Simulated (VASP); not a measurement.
# BaC2 (I4/mmm) in VASP: single point with PBE

Aim: the single point of BaC2 with PBE.

All numbers are computed with VASP 6.6.1; they aren't measurements. Logs are shortened: lines on timing, memory, paths and dates and some standing lists are left out, and cuts for length are marked.

### 1 Starting point

The structure is tetragonal, space group I4/mmm (No. 139). Conventional cell: a = 4.407 Å, b = 4.407 Å, c = 7.269 Å, α = 90.00°, β = 90.00°, γ = 90.00°. Ba (site symmetry 4/mmm) is surrounded by 10 C at 3.00 to 3.18 Å. C (site symmetry 4mm) has 1 C at 1.26 Å as nearest neighbours.

The cell comes from a database or a generator and needn't be the stable form of this composition.

### 2 Single point, PBE

Contents of INCAR:

```
SYSTEM = BaC2
PREC = Accurate
ENCUT = 520
EDIFF = 1E-6
ISMEAR = 0
SIGMA = 0.02
LREAL = .False.
LASPH = .True.
NELM = 60
ALGO = Normal
ISIF = 2
LWAVE = .False.
LCHARG = .True.
GGA = PE
LELF = .True.
LVHAR = .True.
NBANDS = 16
```

Contents of KPOINTS:

```
Automatic mesh
0
Gamma
  3 3 3
  0 0 0
```

Contents of POSCAR:

```
BaC2
1.0
   -2.2035210000      2.2035210000      3.6344930000
    2.2035210000     -2.2035210000      3.6344930000
    2.2035210000      2.2035210000     -3.6344930000
Ba C
1 2
Direct
    0.0000000000      0.0000000000      0.0000000000
    0.4129920000      0.4129920000      0.0000000000
    0.5870080000      0.5870080000      0.0000000000
```

Potentials or basis: VASP PAW PBE potentials, release 64 (Ba_sv, C).

Run with:

```
$ cat potpaw_PBE.64/Ba_sv/POTCAR potpaw_PBE.64/C/POTCAR > POTCAR
$ mpirun -np 1 vasp_std > vasp.out
```

OUTCAR:

```text
SYSTEM = BaC2
   PREC = Accurate
   ENCUT = 520
   EDIFF = 1E-6
   ISMEAR = 0
   LREAL = .False.
   LASPH = .True.
   NELM = 60
   ISIF = 2
   GGA = PE

 ion  position               nearest neighbor table
   1  0.000  0.000  0.000-   2 3.00   3 3.00   3 3.18   2 3.18   3 3.18   3 3.18   3 3.18   2 3.18
                             2 3.18   2 3.18
   2  0.413  0.413  0.000-   3 1.26   1 3.00   1 3.18   1 3.18   1 3.18   1 3.18
   3  0.587  0.587  0.000-   2 1.26   1 3.00   1 3.18   1 3.18   1 3.18   1 3.18

  LATTYP: Found a body centered tetragonal cell.
 ALAT       =     4.4070420000
 C/A-ratio  =     1.6494024790

  Lattice vectors:

 A1 = (  -2.2035210000,   2.2035210000,   3.6344930000)
 A2 = (   2.2035210000,  -2.2035210000,   3.6344930000)
 A3 = (   2.2035210000,   2.2035210000,  -3.6344930000)

Analysis of symmetry for initial positions (statically):
=====================================================================
 Subroutine PRICEL returns:
 Original cell was already a primitive cell.

 Routine SETGRP: Setting up the symmetry group for a
 body centered tetragonal supercell.

 Subroutine GETGRP returns: Found 16 space group operations
 (whereof 16 operations were pure point group operations)
 out of a pool of 16 trial point group operations.

The static configuration has the point symmetry D_4h.

Analysis of symmetry for dynamics (positions and initial velocities):
=====================================================================
 Subroutine PRICEL returns:
 Original cell was already a primitive cell.

 Routine SETGRP: Setting up the symmetry group for a
 body centered tetragonal supercell.

 Subroutine GETGRP returns: Found 16 space group operations
 (whereof 16 operations were pure point group operations)
 out of a pool of 16 trial point group operations.

The dynamic configuration has the point symmetry D_4h.

 Subroutine INISYM returns: Found 16 space group operations
 (whereof 16 operations are pure point group operations),
 and found     1 'primitive' translations

----------------------------------------------------------------------------------------

                                     Primitive cell

  volume of cell :      70.5892

  direct lattice vectors                    reciprocal lattice vectors
    -2.203521000  2.203521000  3.634493000     0.000000000  0.226909569  0.137570770
     2.203521000 -2.203521000  3.634493000     0.226909569  0.000000000  0.137570770
     2.203521000  2.203521000 -3.634493000     0.226909569  0.226909569  0.000000000

  length of vectors
     4.787541014  4.787541014  4.787541014     0.265355741  0.265355741  0.320898590

  position of ions in fractional coordinates (direct lattice)
     0.000000000  0.000000000  0.000000000
     0.412992000  0.412992000  0.000000000
     0.587008000  0.587008000  0.000000000

  ion indices of the primitive-cell ions
   primitive index   ion index
                 1           1
                 2           2
                 3           3

----------------------------------------------------------------------------------------

 KPOINTS: Automatic mesh

Automatic generation of k-mesh.
 Grid dimensions read from file:
 generate k-points for:    3    3    3

 Generating k-lattice:

  Cartesian coordinates                     Fractional coordinates (reciprocal lattice)
     0.000000000  0.075636523  0.045856923     0.333333333  0.000000000  0.000000000
     0.075636523  0.000000000  0.045856923     0.000000000  0.333333333  0.000000000
     0.075636523  0.075636523  0.000000000     0.000000000  0.000000000  0.333333333

  Length of vectors
     0.088451914  0.088451914  0.106966197

  Shift w.r.t. Gamma in fractional coordinates (k-lattice)
     0.000000000  0.000000000  0.000000000

 Subroutine IBZKPT returns following result:
 ===========================================

 Found      6 irreducible k-points:

 Following reciprocal coordinates:
            Coordinates               Weight
  0.000000  0.000000  0.000000      1.000000
  0.333333  0.000000 -0.000000      8.000000
  0.333333  0.333333  0.000000      8.000000
 -0.333333  0.333333  0.000000      4.000000
 -0.333333  0.333333  0.333333      4.000000
 -0.333333 -0.333333  0.333333      2.000000
   k-points           NKPTS =      6   k-points in BZ     NKDIM =      6   number of bands    NBANDS=     16
   number of dos      NEDOS =    301   number of ions     NIONS =      3
   total plane-waves  NPLWV =  46656
   dimension x,y,z NGX =    36 NGY =   36 NGZ =   36
   dimension x,y,z NGXF=    72 NGYF=   72 NGZF=   72
   ions per type =               1   2
   NGX,Y,Z   is equivalent  to a cutoff of  12.50, 12.50, 12.50 a.u.
   NGXF,Y,Z  is equivalent  to a cutoff of  25.00, 25.00, 25.00 a.u.
 SYSTEM =  BaC2
   PREC   = accura    normal or accurate (medium, high low for compatibility)
   ISTART =      0    job   : 0-new  1-cont  2-samecut
   ICHARG =      2    charge: 1-file 2-atom 10-const
   ISPIN  =      1    spin polarized calculation?
   LNONCOLLINEAR =      F non collinear calculations
   LSORBIT =      F    spin-orbit coupling
   LASPH  =      T    aspherical Exc in radial PAW
   ENCUT  =  520.0 eV  38.22 Ry    6.18 a.u.   8.90  8.90  8.90*2*pi/ulx,y,z
   NELM   =     60;   NELMIN=  2; NELMDL= -5     # of ELM steps
   EDIFF  = 0.1E-05   stopping-criterion for ELM
   LREAL  =      F    real-space projection
[... 7 lines left out ...]
   TEBEG  =    0.0;   TEEND  =   0.0 temperature during run
   PSTRESS=    0.0 pullay stress
   NELECT =      18.0000    total number of electrons
   NUPDOWN=      -1.0000    fix difference up-down
   EMIN   =  10.00;   EMAX   =-10.00  energy-range for DOS
   EFERMI =   0.00;   METHOD = LEGACY
   ISMEAR =     0;   SIGMA  =   0.02  broadening in eV -4-tet -1-fermi 0-gaus
   EFERMI_NEDOS =   21; number of points for ismear=-14 and -15
   IALGO  =     38    algorithm
   IMIX   =      4    mixing-type and parameters
     AMIX     =   0.40;   BMIX     =  1.00
     AMIX_MAG =   1.60;   BMIX_MAG =  1.00
  volume/ion in A,a.u.               =      23.53       158.79
  Fermi-wavevector in a.u.,A,eV,Ry     =   1.038133  1.961787 14.663268  1.077720
  Thomas-Fermi vector in A             =   2.172603
   LORBIT       =      0    0 simple, 1 ext, 2 COOP (PROOUT), +10 PAW based schemes
   GGA     = PE    functional components
   LHFCALC =     F    Hartree Fock is set to
   AEXX    =    0.0000 exact exchange contribution
   IVDW    =     0    specifies the selected vdW correction
   LEPSILON=     F    determine dielectric tensor
   LRPA    =     F    only Hartree local field effects (RPA)
 non-spin polarized calculation
 Gauss-broadening in eV      SIGMA  =   0.02
  energy-cutoff  :      520.00
  volume of cell :       70.59
 maximum number of plane-waves:      1910
   NGX = 17   NGY = 17   NGZ = 17

 number of electron      17.9999999 magnetization

 Free energy of the ion-electron system (eV)
  ---------------------------------------------------
  ext. energy  EPLUGINS =         0.00000000
  ---------------------------------------------------
  free energy    TOTEN  =       -20.07592913 eV

  energy without entropy =      -20.07592913  energy(sigma->0) =      -20.07592913

 E-fermi :   0.4307     XC(G=0):  -8.4394

 val. band max:        0.2787176948   @ k =  -0.3333  -0.3333   0.3333
 cond. band min:       2.2838462455   @ k =  -0.3333   0.3333   0.0000
 fundamental gap:      2.0051285507
 Fermi energy:         0.4306820612

 k-point     1 :       0.0000    0.0000    0.0000
  band No.  band energies     occupation
      1     -25.7312      2.00000
      2     -11.7061      2.00000
      3     -10.8224      2.00000
      4     -10.8224      2.00000
      5     -10.7298      2.00000
      6      -2.1976      2.00000
[... 8 lines left out ...]
     15       8.4657      0.00000
     16       9.3110      0.00000

 k-point     2 :       0.3333    0.0000   -0.0000
  band No.  band energies     occupation
      1     -25.7069      2.00000
      2     -12.2457      2.00000
      3     -10.8070      2.00000
      4     -10.8017      2.00000
      5     -10.3396      2.00000
      6      -2.9312      2.00000
[... 8 lines left out ...]
     15       7.8374      0.00000
     16       8.2251      0.00000

 k-point     3 :       0.3333    0.3333    0.0000
  band No.  band energies     occupation
      1     -25.6885      2.00000
      2     -12.0431      2.00000
      3     -11.1086      2.00000
      4     -10.8578      2.00000
      5     -10.5810      2.00000
      6      -2.8384      2.00000
[... 8 lines left out ...]
     15       8.3624      0.00000
     16       8.6940      0.00000

 k-point     4 :      -0.3333    0.3333    0.0000
  band No.  band energies     occupation
      1     -25.6935      2.00000
      2     -12.0234      2.00000
      3     -11.0113      2.00000
      4     -10.8199      2.00000
      5     -10.6672      2.00000
      6      -2.3502      2.00000
[... 8 lines left out ...]
     15       8.3585      0.00000
     16       8.8525      0.00000

 k-point     5 :      -0.3333    0.3333    0.3333
  band No.  band energies     occupation
      1     -25.6970      2.00000
      2     -12.2040      2.00000
      3     -10.9971      2.00000
      4     -10.8409      2.00000
      5     -10.3878      2.00000
      6      -2.6156      2.00000
[... 8 lines left out ...]
     15       8.1363      0.00000
     16       8.2956      0.00000

 k-point     6 :      -0.3333   -0.3333    0.3333
  band No.  band energies     occupation
      1     -25.7116      2.00000
      2     -11.7612      2.00000
      3     -10.9097      2.00000
      4     -10.8889      2.00000
      5     -10.8889      2.00000
      6      -2.8929      2.00000
[... 8 lines left out ...]
     15       8.1936      0.00000
     16       8.2499      0.00000

------------------------ aborting loop because EDIFF is reached ----------------------------------------

  FORCE on cell =-STRESS in cart. coord.  units (eV):
  Direction    XX          YY          ZZ          XY          YZ          ZX
  --------------------------------------------------------------------------------------
  -------------------------------------------------------------------------------------
  Total        0.0322011      0.0322011     -0.0367168      0.0000000     -0.0000000      0.0000000
  in kB        0.7308757      0.7308757     -0.8333685      0.0000000     -0.0000000      0.0000000
  external PRESSURE =       0.2094610 kB  Pullay stress =       0.0000000 kB

 VOLUME and BASIS-vectors are now :
 -----------------------------------------------------------------------------
  energy-cutoff  :      520.00
  volume of cell :       70.59
      direct lattice vectors                 reciprocal lattice vectors
    -2.203521000  2.203521000  3.634493000     0.000000000  0.226909569  0.137570770
     2.203521000 -2.203521000  3.634493000     0.226909569  0.000000000  0.137570770
     2.203521000  2.203521000 -3.634493000     0.226909569  0.226909569  0.000000000

 POSITION                                       TOTAL-FORCE (eV/Angst)
 -----------------------------------------------------------------------------------
      0.00000      0.00000      0.00000        -0.000000     -0.000000      0.000000
      0.00000      0.00000      3.00203         0.000000      0.000000      0.042417
      0.00000      0.00000      4.26695        -0.000000     -0.000000     -0.042417
 -----------------------------------------------------------------------------------
    total drift:                                0.000000      0.000000      0.000000

  FREE ENERGIE OF THE ION-ELECTRON SYSTEM (eV)
  ---------------------------------------------------
  free  energy   TOTEN  =       -20.0759291265 eV

  energy  without entropy=      -20.0759291265  energy(sigma->0) =      -20.07592913
```

Wall time 5.4 s (1 thread of Intel Xeon 6975P-C (Granite Rapids), shared host); peak memory 0.2 GiB.

Results:

| Property | Result |
| --- | --- |
| Free energy | -20.0759 eV |
| Pressure | 0.0 GPa |
| Largest force | 0.042 eV/Å |
| Band gap on the k mesh | 2.01 eV, indirect (least direct gap 2.80 eV) |

Forces on the atoms (eV/Å):
```
Ba   0.000  0.000  0.000
C    0.000  0.000  0.042
C    0.000  0.000 -0.042
```

Stress tensor (GPa, compression positive):
```
 0.07  0.00  0.00
 0.00  0.07  0.00
 0.00  0.00 -0.08
```

Caveat: the k mesh is coarse (spacing up to 0.67 Å⁻¹), so the values aren't converged; spin-orbit coupling is left out, which moves the levels of the heavy elements; an odd mesh through Γ misses points on the zone boundary, where band edges often lie.
